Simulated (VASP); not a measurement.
# YCo (Cmcm) in VASP: single point with PBEsol

Aim: the single point of YCo with PBEsol.

Everything below comes from runs of VASP 6.6.1. Logs are shortened: lines on timing, memory, paths and dates and some standing lists are left out, and cuts for length are marked.

## 1. The cell of the first run

It takes space group Cmcm (No. 63, orthorhombic). Conventional cell: a = 4.135 Å, b = 10.430 Å, c = 3.847 Å, α = 90.00°, β = 90.00°, γ = 90.00°. Within 3.9 Å of Y (site symmetry m2m) lie 7 Co at 2.91 to 3.17 Å and 8 Y at 3.55 to 3.85 Å. Within 3.0 Å of Co (site symmetry m2m) lie 2 Co at 2.22 Å and 6 Y at 2.91 to 2.97 Å.

## 2. Single point, PBEsol

Input file POSCAR:

```
YCo
1.0
    2.0674917790     -5.2151665575      0.0000000000
    2.0674917790      5.2151665575      0.0000000000
    0.0000000000      0.0000000000      3.8465081500
Y Co
2 2
Direct
    0.1427775600      0.8572224400      0.7500000000
    0.8572224400      0.1427775600      0.2500000000
    0.4467931400      0.5532068600      0.7500000000
    0.5532068600      0.4467931400      0.2500000000
```

Input file INCAR.step1:

```
PREC = Accurate
ENCUT = 520
EDIFF = 1E-6
ISMEAR = -1
SIGMA = 0.03
LREAL = F
LASPH = T
NELM = 60
ALGO = Normal
ISIF = 2
LWAVE = F
LCHARG = T
LMAXMIX = 4
GGA = PS
NBANDS = 28
```

Input file KPOINTS.step1:

```
regular mesh
0
Gamma
  9 9 9
```

Input file INCAR.step2:

```
PREC = Accurate
ENCUT = 520
EDIFF = 1E-6
ISMEAR = -5
SIGMA = 0.03
LREAL = F
LASPH = T
NELM = 60
ALGO = Normal
ISIF = 2
LWAVE = F
LCHARG = F
LMAXMIX = 4
GGA = PS
LORBIT = 11
NEDOS = 1001
ICHARG = 11
```

Input file KPOINTS.step2:

```
regular mesh
0
Gamma
  14 14 14
```

Potentials or basis: VASP PAW PBE potentials, release 64 (Y_sv, Co).

On the command line:

```bash
$ cat potpaw_PBE.64/Y_sv/POTCAR potpaw_PBE.64/Co/POTCAR > POTCAR
$ cp INCAR.step1 INCAR
$ cp KPOINTS.step1 KPOINTS
$ mpirun -np 1 vasp_std > vasp.out
$ cp INCAR.step2 INCAR
$ cp KPOINTS.step2 KPOINTS
$ mpirun -np 1 vasp_std > vasp.out
```

OUTCAR:

```text
PREC = Accurate
   ENCUT = 520
   EDIFF = 1E-6
   ISMEAR = -5
   LREAL = F
   LASPH = T
   NELM = 60
   ISIF = 2
   GGA = PS
   LORBIT = 11
   ICHARG = 11

 ion  position               nearest neighbor table
   1  0.143  0.857  0.750-   3 2.91   3 2.91   4 2.97   4 2.97   4 2.97   4 2.97   3 3.17   2 3.55
                             2 3.55   2 3.60   2 3.60   2 3.60   2 3.60
   2  0.857  0.143  0.250-   4 2.91   4 2.91   3 2.97   3 2.97   3 2.97   3 2.97   4 3.17   1 3.55
                             1 3.55   1 3.60   1 3.60   1 3.60   1 3.60
   3  0.447  0.553  0.750-   4 2.22   4 2.22   1 2.91   1 2.91   2 2.97   2 2.97   2 2.97   2 2.97
                             1 3.17
   4  0.553  0.447  0.250-   3 2.22   3 2.22   2 2.91   2 2.91   1 2.97   1 2.97   1 2.97   1 2.97
                             2 3.17

  LATTYP: Found a base centered orthorhombic cell.
 ALAT       =     4.1349835580
 B/A-ratio  =     2.5224606020
 C/A-ratio  =     0.9302354159

  Lattice vectors:

 A1 = (   2.0674917790,  -5.2151665575,   0.0000000000)
 A2 = (   2.0674917790,   5.2151665575,   0.0000000000)
 A3 = (   0.0000000000,   0.0000000000,   3.8465081500)

Analysis of symmetry for initial positions (statically):
=====================================================================
 Subroutine PRICEL returns:
 Original cell was already a primitive cell.

 Routine SETGRP: Setting up the symmetry group for a
 base centered orthorhombic supercell.

 Subroutine GETGRP returns: Found  8 space group operations
 (whereof  4 operations were pure point group operations)
 out of a pool of  8 trial point group operations.

The static configuration has the point symmetry C_2h.
 The point group associated with its full space group is D_2h.

Analysis of symmetry for dynamics (positions and initial velocities):
=====================================================================
 Subroutine PRICEL returns:
 Original cell was already a primitive cell.

 Routine SETGRP: Setting up the symmetry group for a
 base centered orthorhombic supercell.

 Subroutine GETGRP returns: Found  8 space group operations
 (whereof  4 operations were pure point group operations)
 out of a pool of  8 trial point group operations.

The dynamic configuration has the point symmetry C_2h.
 The point group associated with its full space group is D_2h.

 Subroutine INISYM returns: Found  8 space group operations
 (whereof  4 operations are pure point group operations),
 and found     1 'primitive' translations

----------------------------------------------------------------------------------------

                                     Primitive cell

  volume of cell :      82.9485

  direct lattice vectors                    reciprocal lattice vectors
     2.067491779 -5.215166557  0.000000000     0.241838930 -0.095874215  0.000000000
     2.067491779  5.215166557  0.000000000     0.241838930  0.095874215  0.000000000
     0.000000000  0.000000000  3.846508150     0.000000000  0.000000000  0.259976051

  length of vectors
     5.610034267  5.610034267  3.846508150     0.260149828  0.260149828  0.259976051

  position of ions in fractional coordinates (direct lattice)
     0.142777560  0.857222440  0.750000000
     0.857222440  0.142777560  0.250000000
     0.446793140  0.553206860  0.750000000
     0.553206860  0.446793140  0.250000000

  ion indices of the primitive-cell ions
   primitive index   ion index
                 1           1
                 2           2
                 3           3
                 4           4

----------------------------------------------------------------------------------------

 KPOINTS: regular mesh

Automatic generation of k-mesh.
 Grid dimensions read from file:
 generate k-points for:   14   14   14

 Generating k-lattice:

  Cartesian coordinates                     Fractional coordinates (reciprocal lattice)
     0.017274209 -0.006848158  0.000000000     0.071428571  0.000000000  0.000000000
     0.017274209  0.006848158  0.000000000     0.000000000  0.071428571  0.000000000
     0.000000000  0.000000000  0.018569718     0.000000000  0.000000000  0.071428571

  Length of vectors
     0.018582131  0.018582131  0.018569718

  Shift w.r.t. Gamma in fractional coordinates (k-lattice)
     0.000000000  0.000000000  0.000000000

 TETIRR: Found   4116 inequivalent tetrahedra from    16464

 Subroutine IBZKPT returns following result:
 ===========================================

 Found    456 irreducible k-points:

 Following reciprocal coordinates:
            Coordinates               Weight
  0.000000  0.000000  0.000000      1.000000
  0.071429 -0.000000  0.000000      4.000000
  0.142857  0.000000  0.000000      4.000000
  0.214286  0.000000  0.000000      4.000000
  0.285714  0.000000  0.000000      4.000000
  0.357143  0.000000  0.000000      4.000000
[... 16 lines left out ...]
  0.214286  0.142857  0.000000      4.000000
  0.285714  0.142857  0.000000      4.000000
 [... further k-points ...]
   k-points           NKPTS =    456   k-points in BZ     NKDIM =    456   number of bands    NBANDS=     24
   number of dos      NEDOS =   1001   number of ions     NIONS =      4
   total plane-waves  NPLWV =  52920
   dimension x,y,z NGX =    42 NGY =   42 NGZ =   30
   dimension x,y,z NGXF=    84 NGYF=   84 NGZF=   60
   ions per type =               2   2
   NGX,Y,Z   is equivalent  to a cutoff of  12.45, 12.45, 12.97 a.u.
   NGXF,Y,Z  is equivalent  to a cutoff of  24.89, 24.89, 25.93 a.u.
 SYSTEM =  unknown system
   PREC   = accura    normal or accurate (medium, high low for compatibility)
   ISTART =      0    job   : 0-new  1-cont  2-samecut
   ICHARG =     11    charge: 1-file 2-atom 10-const
   ISPIN  =      1    spin polarized calculation?
   LNONCOLLINEAR =      F non collinear calculations
   LSORBIT =      F    spin-orbit coupling
   LASPH  =      T    aspherical Exc in radial PAW
   ENCUT  =  520.0 eV  38.22 Ry    6.18 a.u.  10.43 10.43  7.15*2*pi/ulx,y,z
   NELM   =     60;   NELMIN=  2; NELMDL=  0     # of ELM steps
   EDIFF  = 0.1E-05   stopping-criterion for ELM
   LREAL  =      F    real-space projection
   EDIFFG = 0.1E-04   stopping-criterion for IOM
   NSW    =      0    number of steps for IOM
   IBRION =     -1    ionic relax: 0-MD 1-quasi-New 2-CG
   NFREE  =      0    steps in history (QN), initial steepest desc. (CG)
   ISIF   =      2    stress and relaxation
   ISYM   =      2    0-nonsym 1-usesym 2-fastsym
   POTIM  = 0.5000    time-step for ionic-motion
   TEBEG  =    0.0;   TEEND  =   0.0 temperature during run
   PSTRESS=    0.0 pullay stress
   NELECT =      40.0000    total number of electrons
   NUPDOWN=      -1.0000    fix difference up-down
   EMIN   =  10.00;   EMAX   =-10.00  energy-range for DOS
   EFERMI =   0.00;   METHOD = LEGACY
   ISMEAR =    -5;   SIGMA  =   0.03  broadening in eV -4-tet -1-fermi 0-gaus
   EFERMI_NEDOS =   21; number of points for ismear=-14 and -15
   IALGO  =     38    algorithm
   IMIX   =      4    mixing-type and parameters
     AMIX     =   0.40;   BMIX     =  1.00
     AMIX_MAG =   1.60;   BMIX_MAG =  1.00
  volume/ion in A,a.u.               =      20.74       139.94
  Fermi-wavevector in a.u.,A,eV,Ry     =   1.283784  2.426000 22.423780  1.648101
  Thomas-Fermi vector in A             =   2.416016
   LORBIT       =     11    0 simple, 1 ext, 2 COOP (PROOUT), +10 PAW based schemes
   GGA     = PS    functional components
   LHFCALC =     F    Hartree Fock is set to
   AEXX    =    0.0000 exact exchange contribution
   IVDW    =     0    specifies the selected vdW correction
   LEPSILON=     F    determine dielectric tensor
   LRPA    =     F    only Hartree local field effects (RPA)
 non-spin polarized calculation
 Fermi weights with tetrahedron method with Bloechl corrections
  energy-cutoff  :      520.00
  volume of cell :       82.95
 maximum number of plane-waves:      2252
 NGX is ok and might be reduce to    42

 number of electron      40.0000004 magnetization

 Free energy of the ion-electron system (eV)
  ---------------------------------------------------
  ext. energy  EPLUGINS =         0.00000000
  ---------------------------------------------------
  free energy    TOTEN  =       -29.76280134 eV

  energy without entropy =      -29.76280134  energy(sigma->0) =      -29.76280134

 E-fermi :   4.8016     XC(G=0): -10.8122

 val. band max:        4.8283521775   @ k =   0.5000   0.0000   0.5000
 cond. band min:       4.7809308970   @ k =   0.3571   0.3571   0.0714
 fundamental gap:     -0.0474212804
 Fermi energy:         4.8015606596

 k-point     1 :       0.0000    0.0000    0.0000
  band No.  band energies     occupation
      1     -37.4396      2.00000
      2     -37.3717      2.00000
      3     -17.6799      2.00000
      4     -17.4759      2.00000
      5     -17.4366      2.00000
      6     -17.3217      2.00000
[... 16 lines left out ...]
     23       6.2376      0.00000
     24       6.5331      0.00000

 k-point     2 :       0.0714   -0.0000    0.0000
  band No.  band energies     occupation
      1     -37.4387      2.00000
      2     -37.3723      2.00000
      3     -17.6775      2.00000
      4     -17.4737      2.00000
      5     -17.4428      2.00000
      6     -17.3264      2.00000
[... 16 lines left out ...]
     23       6.5769      0.00000
     24       6.6817      0.00000
[... 565 lines left out ...]
     23       6.4206      0.00000
     24       6.7401      0.00000

 k-point    24 :       0.2857    0.1429    0.0000
  band No.  band energies     occupation
      1     -37.4191      2.00000
      2     -37.3851      2.00000
      3     -17.6610      2.00000
      4     -17.5260      2.00000
      5     -17.4250      2.00000
      6     -17.4022      2.00000
[... 16 lines left out ...]
     23       6.0916      0.00000
     24       6.5874      0.00000

 [... further k-points ...]

------------------------ aborting loop because EDIFF is reached ----------------------------------------

  FORCE on cell =-STRESS in cart. coord.  units (eV):
  Direction    XX          YY          ZZ          XY          YZ          ZX
  --------------------------------------------------------------------------------------
  -------------------------------------------------------------------------------------
  Total       -3.8450818     -3.5494305     -2.8857537      0.0000000      0.0000000      0.0000000
  in kB      -74.2689929    -68.5583927    -55.7392618      0.0000000      0.0000000      0.0000000
  external PRESSURE =     -66.1888825 kB  Pullay stress =       0.0000000 kB

 VOLUME and BASIS-vectors are now :
 -----------------------------------------------------------------------------
  energy-cutoff  :      520.00
  volume of cell :       82.95
      direct lattice vectors                 reciprocal lattice vectors
     2.067491779 -5.215166557  0.000000000     0.241838930 -0.095874215  0.000000000
     2.067491779  5.215166557  0.000000000     0.241838930  0.095874215  0.000000000
     0.000000000  0.000000000  3.846508150     0.000000000  0.000000000  0.259976051

 POSITION                                       TOTAL-FORCE (eV/Angst)
 -----------------------------------------------------------------------------------
      2.06749      3.72595      2.88488         0.000000      0.096884      0.000000
      2.06749     -3.72595      0.96163         0.000000     -0.096884     -0.000000
      2.06749      0.55497      2.88488         0.000000     -0.038961     -0.000000
      2.06749     -0.55497      0.96163         0.000000      0.038961      0.000000
 -----------------------------------------------------------------------------------
    total drift:                                0.000000      0.000000     -0.000000

  FREE ENERGIE OF THE ION-ELECTRON SYSTEM (eV)
  ---------------------------------------------------
  free  energy   TOTEN  =       -29.7628013403 eV

  energy  without entropy=      -29.7628013403  energy(sigma->0) =      -29.76280134

 total charge

# of ion       s       p       d       f       tot
--------------------------------------------------
    1        2.262   6.334   0.933   0.028   9.557
    2        2.262   6.334   0.933   0.028   9.557
    3        0.548   0.368   7.356   0.000   8.272
    4        0.548   0.368   7.356   0.000   8.272
--------------------------------------------------
tot          5.619  13.404  16.578   0.057  35.658
```

Wall time 16 min (1 thread of Intel Xeon 8481C, shared host); peak memory 0.95 GiB.

What came out:

```yaml
Valence_electrons_inside_the_program's_atomic_spheres: Y 9.56; Co 8.27
```

Caveat: the PAW data sets were made with another functional, which shifts forces and pressure a little; the run has no spin polarisation.
